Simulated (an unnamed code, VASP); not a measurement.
## Cross-check of WS2 (Tungstenite) between VASP and the unnamed code

Wanted: the spread between two codes on one cell, functional and k mesh. The cell is taken from a series of runs on this material, whose earlier steps may have relaxed, scaled, displaced or heated it; both programs get it as it stands.

Main program and level: unnamed code; plane waves, with VASP 6.6.1 beside it; PBE.

**1. The structure**

It takes space group P6_3/mmc (No. 194, hexagonal). Conventional cell: a = 3.154 Å, b = 3.154 Å, c = 12.141 Å, α = 90.00°, β = 90.00°, γ = 120.00°. Nearest to W lie 6 S at 2.41 Å. S has 3 W at 2.41 Å nearest. Farther neighbours and most contacts between anions are not listed.

Structure file:

```cif
data_structure
_symmetry_space_group_name_H-M 'P 1'
_symmetry_Int_Tables_number 1
_cell_length_a 3.1541
_cell_length_b 3.1541
_cell_length_c 12.1407
_cell_angle_alpha 90.000
_cell_angle_beta 90.000
_cell_angle_gamma 120.000
_cell_volume 104.60
loop_
_atom_site_label
_atom_site_type_symbol
_atom_site_fract_x
_atom_site_fract_y
_atom_site_fract_z
_atom_site_occupancy
W1 W 0.33333 0.66667 0.25000 1
W2 W 0.66667 0.33333 0.75000 1
S3 S 0.33333 0.66667 0.62030 1
S4 S 0.66667 0.33333 0.12030 1
S5 S 0.33333 0.66667 0.87970 1
S6 S 0.66667 0.33333 0.37970 1
```

**2. The unnamed code: single point, PBE**

The unnamed code runs on its default PAW (the set named soft_2) files.

A single point takes one fixed geometry, so differences don't come from the geometry; what else differs is listed under the comparison.

File input.yaml:

```yaml
crystal:
  lattice:
    - [3.1540996059, 0.0, 0.0]
    - [-1.5770498029, 2.7315303848, 0.0]
    - [0.0, 0.0, 12.1407304529]
  atoms:
    - { symbol: W, position: [0.3333333333, 0.6666666667, 0.25] }
    - { symbol: W, position: [0.6666666667, 0.3333333333, 0.75] }
    - { symbol: S, position: [0.3333333333, 0.6666666667, 0.6203003476] }
    - { symbol: S, position: [0.6666666667, 0.3333333333, 0.1203003476] }
    - { symbol: S, position: [0.3333333333, 0.6666666667, 0.8796996524] }
    - { symbol: S, position: [0.6666666667, 0.3333333333, 0.3796996524] }
kpoints:
  mp_grid: { grid: [12, 12, 2] }
  band_path:
    path:
      - [[0.0, 0.0, 0.0], [0.5, 0.0, 0.0], [0.33333333, 0.33333333, 0.0], [0.0, 0.0, 0.0], [0.0, 0.0, 0.5], [0.5, 0.0, 0.5], [0.33333333, 0.33333333, 0.5], [0.0, 0.0, 0.5]]
      - [[0.5, 0.0, 0.5], [0.5, 0.0, 0.0]]
      - [[0.33333333, 0.33333333, 0.5], [0.33333333, 0.33333333, 0.0]]
    npoints: 10
hamiltonian:
  xc: pbe
scf:
  occupations: { method: fermi_dirac, width: 0.02 }
  n_extra_bands: 6
output:
  eigenvalues: true
  forces: true
  stress: true
  write_density: true
  write_potential: true
  elf: true
  volumetric_format: npy
```

Launch:

```
> dft run input.yaml --threads 2 --pin off --max-ram 92160MiB --backend cuda --devices 1 --max-vram 13GiB --events-out ev --progress --plain --runs-dir out
```

Numbers of over 12 decimals in the logs are rounded to 6 here.

Output:

```text
scf.n_extra_bands = 6 over 26 filled bands (N_el = 52.0): the run solves 32 bands
GPUs: using 1 of 1 available (devices: 1).
Engine: dft, x86_64-unknown-linux-gnu
Pseudopotentials: kind: paw
Pseudopotential: W, paw, valence charge 14, recommended cutoff 420 eV (normal), W.paw
Pseudopotential: S, paw, valence charge 6, recommended cutoff 420 eV (normal), S.paw
Functional definition: PBE
  parameter kappa = 0.804
  parameter beta = 0.066725
  exchange = pbe_x(kappa = kappa, mu = beta*pi^2/3)
  correlation = pbe_c(beta = beta)
device memory: the entry about to start is reckoned to put 2.6 GiB on a device that reports 64.5 GiB free (of which the cap on the GPU budget leaves the run 13.0 GiB)
GPU FFT provider: cuFFT
GPU libraries: cuBLAS 13.8.2, cuFFT 12.4.0, cuSOLVER 12.3.4
Crystal: 6 atoms, lattice volume = 104.599 Å³
Basis set: ecut = 420 eV, 2033 PW (Γ), exchange–correlation on 48×48×180 points (8 copies of the dense FFT grid, shifted against one another)
Bands: 32, of which v1, the nominal top of the filled ones, is band 26 counted from 1 (25 counted from 0)
Symmetry: 24 space group operations
Space group: P63/mmc (ITA 194), of the structure as read, at distance tolerance 4.7e-5 Å
k-points: 38 of 288
Non-local potential: W, projectors of the file, l = 0: 3, l = 1: 2, l = 2: 2, l = 3: 1
Non-local potential: S, projectors of the file, l = 0: 2, l = 1: 2, l = 2: 2
PAW form: soft (Blöchl's): semilocal exchange-correlation on the pseudo side does not see the compensation charge
PAW one-centre angular grid: W, 590 points (default); XC on 64 Gauss nodes
PAW one-centre angular grid: S, 110 points (default); XC on 64 Gauss nodes
Initial density: superposition of atomic densities (neutral atoms: chi_scale 0, normalization atom), corrected by the library's trained network
Initial wavefunctions: pseudopotential atomic-orbital guess
GPU buffer pool allocated for 51840 grid points (all kernels)
GPU transforms: local potential and band sums: pruned to the plane-wave sphere, on 24×24×81
Functional: x = pbe(κ = 0.804, μ = 0.219515), c = pbe(β = 0.066725)
SCF iter   1: F=—  HF=-24382.698143 eV  |F-HF|=—  |Δ(HF+E_count)|=         —  Δρ=5.14e-3  dr2=1.04e-2  ethr=1.77e-3  ⟨swp⟩=6.9  Hψ=5886  notcnv=0
preconditioner: auto → Resta (q_TF=auto, 2.428 Å⁻¹)  ε∞=7.6  [insulator: Δε(μ)=0.889 eV  Ē_g=8.454 eV  σ=0.020 eV  W_gap=1.00  n_scr=26 (ndim 8)  ℏωp=21.8 eV  f_vac=0.012  D(μ)=0.00/eV (n_scr^D=0)  ε∞_Penn≈7.6]
SCF iter   2: F=—  HF=-24382.703665 eV  |F-HF|=—  |Δ(HF+E_count)|=   5.52e-3  Δρ=2.85e-3  dr2=2.47e-3  ethr=1.99e-5  ⟨swp⟩=2.1  Hψ=2144  notcnv=0  defer=19
SCF iter   3: F=—  HF=-24382.708093 eV  |F-HF|=—  |Δ(HF+E_count)|=   4.43e-3  Δρ=7.72e-4  dr2=3.90e-4  ethr=4.75e-6  ⟨swp⟩=2.0  Hψ=1944  notcnv=0  defer=19
SCF iter   4: F=—  HF=-24382.708362 eV  |F-HF|=—  |Δ(HF+E_count)|=   2.69e-4  Δρ=9.75e-5  dr2=1.89e-5  ethr=7.50e-7  ⟨swp⟩=2.0  Hψ=1742  notcnv=0  defer=19
SCF iter   5: F=—  HF=-24382.708536 eV  |F-HF|=—  |Δ(HF+E_count)|=   1.75e-4  Δρ=3.34e-5  dr2=1.32e-6  ethr=3.64e-8  ⟨swp⟩=2.0  Hψ=1706  notcnv=0  defer=19
SCF iter   6: F=—  HF=-24382.708537 eV  |F-HF|=—  |Δ(HF+E_count)|=   7.74e-7  Δρ=9.20e-6  dr2=1.02e-7  ethr=2.53e-9  ⟨swp⟩=2.0  Hψ=1825  notcnv=0  defer=19
SCF iter   7: F=-24382.708537 eV  HF=-24382.708537 eV  |F-HF|=3.10e-9  |Δ(HF+E_count)|=   8.49e-8  Δρ=1.50e-6  dr2=2.58e-9  ethr=1.92e-10  ⟨swp⟩=12.4  Hψ=10371  notcnv=0
SCF 1 converged in 7 iterations: F = -24382.708537 eV  dr2 = 2.58e-9
  greatest PAW one-centre occupation: 1.000 electrons in one spin orbital (limit 2), on the W atom at site 1 (counted from 0), in its partial waves of l = 0
device memory: the entry about to start is reckoned to put 1.2 GiB on a device that reports 63.9 GiB free (of which the cap on the GPU budget leaves the run 13.0 GiB)
NSCF: frozen V_eff on 93 k-points
SCF converged after 7 iterations
Free energy (F): -24382.708537 eV
Harris-Foulkes:  -24382.708537 eV  (|F-HF|=3.10e-9)
Internal energy: -24382.708537 eV  (E = F + TS)
E sigma→0 (E₀):  -24382.708537 eV
Fermi energy:    12.498302 eV
--- Per-component energies (eV) ---
  E_band       = -357.307857
  E_kinetic    = 1334.647383
  E_local      = -3360.135608  (includes V_loc(G=0)·N_el)
  E_nonlocal   = 114.824664
  E_hartree    = 1327.492370
  E_xc         = -925.248338
  E_vxc        = -831.364262  (∫ρ·V_xc dr)
  E_paw        = -19526.336166  (= ΣΔE_a)
  E_vpaw       = -270.266451  (= ΣTr[D̂ρ^β])
  E_aug_tail   = -0.000123  (compensation charges beyond the density's cutoff)
  E_ewald      = -3347.952720
  E_smearing   = -0.000000  (= −TS)
  E_closure    = -0.000000  (closes the sum)
  Σ components = -24382.708537   (vs F -24382.708537, Δ=0.00e0)
--- Forces (eV/Å), atoms counted from 1 ---
  atom   1  W      0.00000000     0.00000000     0.00000000
  atom   2  W      0.00000000     0.00000000     0.00000000
  atom   3  S      0.00000000    -0.00000000     0.00925234
  atom   4  S     -0.00000000     0.00000000     0.00925234
  atom   5  S      0.00000000    -0.00000000    -0.00925234
  atom   6  S      0.00000000     0.00000000    -0.00925234
  max |Σ_I F_I| component: 1.39e-17 eV/Å
--- Stress (GPa, compression-positive) ---
        4.147112       0.000000       0.000000
        0.000000       4.147112       0.000000
        0.000000       0.000000       4.295043
  P = ⅓ Tr σ = 4.1964 GPa (41.964 kbar)
--- Band table (eV; the first three rows and the last of 38) ---
  k-point 0: bands = [... 22 lower, 9.8489, 10.6512, 10.7735, 12.0714, 14.3198, 14.3198, 14.3328, 14.3328, ... 2 higher]
  k-point 1: bands = [... 22 lower, 9.8147, 9.8147, 11.7625, 11.7625, 14.3064, 14.3064, 14.3064, 14.3064, ... 2 higher]
  k-point 2: bands = [... 22 lower, 9.8446, 10.7763, 10.7910, 11.8233, 14.2006, 14.2212, 14.2230, 14.2877, ... 2 higher]
  k-point 37: bands = [... 22 lower, 8.8985, 8.8985, 11.3616, 11.3616, 13.3290, 13.3290, 14.5705, 14.5705, ... 2 higher]
```

Run time: 2.9 s. Hardware: 1 × NVIDIA H100 80GB HBM3 (shared by up to 6 runs) with 2 threads of AMD EPYC 7R13 (Zen 3), shared host; peak memory 0.99 GiB.

**3. VASP: single point, PBE**

The same cell, functional, mesh and smearing now go to VASP, with its own data sets.

Lines of VASP's logs that name or quote its potential files are left out.

File INCAR:

```
SYSTEM = WS2
PREC = Accurate
ENCUT = 600
EDIFF = 1E-06
NELM = 120
ISMEAR = -1
SIGMA = 0.02
LREAL = .FALSE.
ALGO = Normal
GGA = PE
NBANDS = 24
LASPH = .TRUE.
LORBIT = 11
LWAVE = .FALSE.
LCHARG = .FALSE.
ISIF = 2
GGA_COMPAT = .FALSE.
EFERMI = MIDGAP
KPAR = 2
```

File POSCAR:

```
WS2
1.0
    3.1540996059      0.0000000000      0.0000000000
   -1.5770498029      2.7315303848      0.0000000000
    0.0000000000      0.0000000000     12.1407304529
W S
2 4
Direct
    0.3333333334      0.6666666668      0.2500000000
    0.6666666668      0.3333333334      0.7500000000
    0.3333333334      0.6666666668      0.6203003476
    0.6666666668      0.3333333334      0.1203003476
    0.3333333334      0.6666666668      0.8796996524
    0.6666666668      0.3333333334      0.3796996524
```

File KPOINTS:

```
Automatic mesh
0
Gamma
12 12 2
0 0 0
```

PAW data sets: W and S (PBE family, release 64).

Launch:

```
> mpirun -np 2 vasp_std
```

Output:

```text
[banner, memory and clock lines left out]
running    2 mpi-ranks, on    1 nodes
 distrk:  each k-point on    1 cores,    2 groups
 distr:  one band on    1 cores,    1 groups

 POSCAR found type information on POSCAR W S
 POSCAR found :  2 types and       6 ions
 LDA part: xc-table for (Slater+PW92), standard interpolation
 POSCAR, INCAR and KPOINTS ok, starting setup
 FFT: planning ... GRIDC
 FFT: planning ... GRID_SOFT
 FFT: planning ... GRID
 WAVECAR not read
 entering main loop
       N       E                     dE             d eps       ncg     rms          rms(c)
DAV:   1     0.208735476492E+03    0.20874E+03   -0.17769E+04  1824   0.150E+03
DAV:   2    -0.328733585687E+02   -0.24161E+03   -0.23157E+03  2480   0.305E+02
DAV:   3    -0.497360372031E+02   -0.16863E+02   -0.16723E+02  2456   0.756E+01
DAV:   4    -0.501079587643E+02   -0.37192E+00   -0.37069E+00  2496   0.125E+01
DAV:   5    -0.501168059149E+02   -0.88472E-02   -0.88414E-02  2416   0.177E+00    0.397E+01
DAV:   6    -0.477190735662E+02    0.23977E+01   -0.11097E+01  2688   0.167E+01    0.181E+01
DAV:   7    -0.474332931139E+02    0.28578E+00   -0.35464E+00  2456   0.108E+01    0.902E+00
DAV:   8    -0.473028220644E+02    0.13047E+00   -0.47339E-01  2584   0.443E+00    0.138E+00
DAV:   9    -0.472985336891E+02    0.42884E-02   -0.66262E-02  2488   0.143E+00    0.576E-01
DAV:  10    -0.472968724337E+02    0.16613E-02   -0.15643E-02  2624   0.720E-01    0.330E-01
DAV:  11    -0.472968388209E+02    0.33613E-04   -0.17513E-03  2528   0.254E-01    0.104E-01
DAV:  12    -0.472968571704E+02   -0.18349E-04   -0.39246E-04  2560   0.125E-01    0.541E-02
DAV:  13    -0.472968643995E+02   -0.72291E-05   -0.23805E-05  2472   0.298E-02    0.165E-02
DAV:  14    -0.472968638552E+02    0.54430E-06   -0.21311E-06  1968   0.810E-03
   1 F= -.47296864E+02 E0= -.47296864E+02  d E =-.265211E-11
```

Parts of OUTCAR (step 3):

```text
ion  position               nearest neighbor table
   1  0.333  0.667  0.250-   4 2.41   6 2.41   4 2.41   6 2.41   4 2.41   6 2.41
   2  0.667  0.333  0.750-   3 2.41   5 2.41   3 2.41   5 2.41   3 2.41   5 2.41
   3  0.333  0.667  0.620-   2 2.41   2 2.41   2 2.41
   4  0.667  0.333  0.120-   1 2.41   1 2.41   1 2.41
   5  0.333  0.667  0.880-   2 2.41   2 2.41   2 2.41
   6  0.667  0.333  0.380-   1 2.41   1 2.41   1 2.41

  LATTYP: Found a hexagonal cell.
 ALAT       =     3.1540996059
 C/A-ratio  =     3.8491905678

 Subroutine GETGRP returns: Found 24 space group operations
 (whereof 12 operations were pure point group operations)

The static configuration has the point symmetry D_3d.
 The point group associated with its full space group is D_6h.

 Found     38 irreducible k-points:

   k-points           NKPTS =     38   k-points in BZ     NKDIM =     38   number of bands    NBANDS=     24

   dimension x,y,z NGX =    28 NGY =   28 NGZ =   98
   dimension x,y,z NGXF=    56 NGYF=   56 NGZF=  196

   ENCUT  =  600.0 eV  44.10 Ry    6.64 a.u.   6.30  6.30 24.25*2*pi/ulx,y,z

   NELECT =      36.0000    total number of electrons

 k-points in reciprocal lattice and weights: Automatic mesh
   0.00000000  0.00000000  0.00000000       0.003
   0.08333333  0.00000000  0.00000000       0.021
   0.16666667  0.00000000  0.00000000       0.021
   0.25000000 -0.00000000  0.00000000       0.021
   0.33333333 -0.00000000  0.00000000       0.021
   0.41666667 -0.00000000  0.00000000       0.021
   0.50000000 -0.00000000  0.00000000       0.010
   0.08333333  0.08333333  0.00000000       0.021
   0.16666667  0.08333333  0.00000000       0.042
[...]
0.33333333  0.25000000  0.50000000       0.042
   0.33333333  0.33333333  0.50000000       0.007

 average (electrostatic) potential at core
       1 -39.7248       2 -39.7248       3 -85.5314       4 -85.5314       5 -85.5314
       6 -85.5314

 E-fermi :   7.0642

 k-point     1 :       0.0000    0.0000    0.0000
  band No.  band energies     occupation
    ...
     14       4.4222      2.00000
     15       4.4222      2.00000
     16       5.2201      2.00000
     17       5.3271      2.00000
     18       6.6063      2.00000
     19       8.8851      0.00000
     20       8.8855      0.00000
     21       8.9011      0.00000
     22       8.9012      0.00000
     23       8.9015      0.00000
    ...

 k-point     2 :       0.0833    0.0000    0.0000
  band No.  band energies     occupation
    ...
     14       4.2388      2.00000
     15       4.4160      2.00000
     16       5.3403      2.00000
     17       5.3440      2.00000
     18       6.3616      2.00000
     19       8.7634      0.00000
     20       8.7832      0.00000
     21       8.7893      0.00000
     22       8.8553      0.00000
     23       8.8755      0.00000
    ...

 k-point     3 :       0.1667    0.0000    0.0000
  band No.  band energies     occupation
    ...
     14       3.8110      2.00000
     15       4.2649      2.00000
     16       5.1735      2.00000
     17       5.3040      2.00000
     18       5.7181      2.00000
     19       8.1540      0.00000
     20       8.5429      0.00000
     21       8.7419      0.00000
     22       8.8312      0.00000
     23       8.8437      0.00000
    ...

  Total        2.2587009      2.2587009      2.4294004      0.0000000      0.0000000      0.0000000
  in kB       34.5973664     34.5973664     37.2120359      0.0000000      0.0000000      0.0000000
  external PRESSURE =      35.4689229 kB  Pullay stress =       0.0000000 kB

  energy-cutoff  :      600.00
  volume of cell :      104.60
      direct lattice vectors                 reciprocal lattice vectors
     3.154099606  0.000000000  0.000000000     0.317047692  0.183047570  0.000000000
    -1.577049803  2.731530385  0.000000000     0.000000000  0.366095140  0.000000000
     0.000000000  0.000000000 12.140730453     0.000000000  0.000000000  0.082367367

 POSITION                                       TOTAL-FORCE (eV/Angst)
 -----------------------------------------------------------------------------------
      0.00000      1.82102      3.03518        -0.000000      0.000000     -0.000000
      1.57705      0.91051      9.10555        -0.000000      0.000000     -0.000000
      0.00000      1.82102      7.53090        -0.000000      0.000000      0.065392
      1.57705      0.91051      1.46053         0.000000     -0.000000      0.065392
      0.00000      1.82102     10.68020        -0.000000     -0.000000     -0.065392
      1.57705      0.91051      4.60983         0.000000     -0.000000     -0.065392
 -----------------------------------------------------------------------------------
    total drift:                               -0.000000     -0.000000      0.000000

  FREE ENERGIE OF THE ION-ELECTRON SYSTEM (eV)
  ---------------------------------------------------
  free  energy   TOTEN  =       -47.2968638552 eV

  energy  without entropy=      -47.2968638552  energy(sigma->0) =      -47.29686386

 total charge
# of ion       s       p       d       tot
------------------------------------------
    1        0.568   0.718   4.256   5.542
    2        0.568   0.718   4.256   5.542
    3        1.361   2.362   0.000   3.723
    4        1.361   2.362   0.000   3.723
    5        1.361   2.362   0.000   3.723
    6        1.361   2.362   0.000   3.723
--------------------------------------------------
tot          6.581  10.884   8.512  25.977

[... 3 further parts left out ...]
```

The run ends at a pressure of 3.55 GPa, with forces up to 0.065 eV/Å.

**4. Side by side**

Known differences besides the potentials themselves: the data sets hold 52 valence electrons in the unnamed code (on its default PAW (the set named soft_2) files) and 36 in VASP; the cutoff is 420 eV in the unnamed code and 600 eV in VASP. Total energies have different zeros and are not compared.

Compared:

| quantity | unnamed code | VASP | difference |
| --- | --- | --- | --- |
| pressure (GPa) | 4.20 | 3.55 | +0.65 |
| gap on the k mesh (eV) | 0.890 | 0.916 | -0.026 |

Forces (eV/Å; atoms numbered as in POSCAR):

| atom | unnamed code x, y, z | VASP x, y, z |
| --- | --- | --- |
| W1 | 0.000, 0.000, 0.000 | 0.000, 0.000, 0.000 |
| W2 | 0.000, 0.000, 0.000 | 0.000, 0.000, 0.000 |
| S3 | 0.000, 0.000, 0.009 | 0.000, 0.000, 0.065 |
| S4 | 0.000, 0.000, 0.009 | 0.000, 0.000, 0.065 |
| S5 | 0.000, 0.000, -0.009 | 0.000, 0.000, -0.065 |
| S6 | 0.000, 0.000, -0.009 | 0.000, 0.000, -0.065 |

The forces differ by 26 meV/Å r.m.s., where the r.m.s. force is 0.004 eV/Å in the unnamed code and 0.031 eV/Å in VASP: the atoms lie near their places of rest in the unnamed code, so a percentage would say little (all taken over all components). A gap on the mesh is an upper bound, since the band edges may lie between its points; neither run holds spin-orbit coupling, which can move the band edges of a compound of W.

**5. Other set-ups**

Further runs change the set-up of one program: the unnamed code's method, potentials or start, or VASP's data sets, cutoff or form of LDA. The table gives the unnamed code less VASP for each quantity, since a change that brings one quantity closer may part another.

| run | r.m.s. force difference (meV/Å) | pressure (GPa) | gap on the k mesh (eV) |
| --- | --- | --- | --- |
| as above | 26 | 0.65 | -0.026 |
| VASP with the data sets W_sv and S and a cutoff of 500 eV | 1.4 | 0.042 | -0.017 |

**6. What came out**

```yaml
r_m_s_force_difference_single_point_pbe: 26 meV/Å
difference_in_pressure_single_point_pbe: 0.65 GPa
```

In words: The r.m.s. force difference is 26 meV/Å (single point, PBE), beyond the 12 meV/Å picked in this series as the mark of a large difference. The data sets hold unlike numbers of valence electrons (52 in the unnamed code and 36 in VASP), so part of the differences may come from the potentials. Single point, PBE, VASP with the data sets W_sv and S and a cutoff of 500 eV: r.m.s. force difference goes from 26 to 1.4 meV/Å; the difference in pressure goes from 0.65 to 0.042 GPa; the difference in gap on the k mesh goes from -0.026 to -0.017 eV. Such differences can come from data sets, numerical settings and the points named under the comparisons, not from the functional's error against experiment.

[Lines on the potential files, build, host, timing and source positions are cut from VASP's logs without a mark.]

[Logs are printed without paths, hosts, clocks, repeated set-up lines and the standing remarks that a program may print on its own settings, such as how far it seeks lower states.]

[Hosts, paths, dates, database ids (printed as entryN), source tags and the programs' standing remarks are cut or masked in the printed files.]

[VASP runs that did not converge can be left out without a line of their own.]
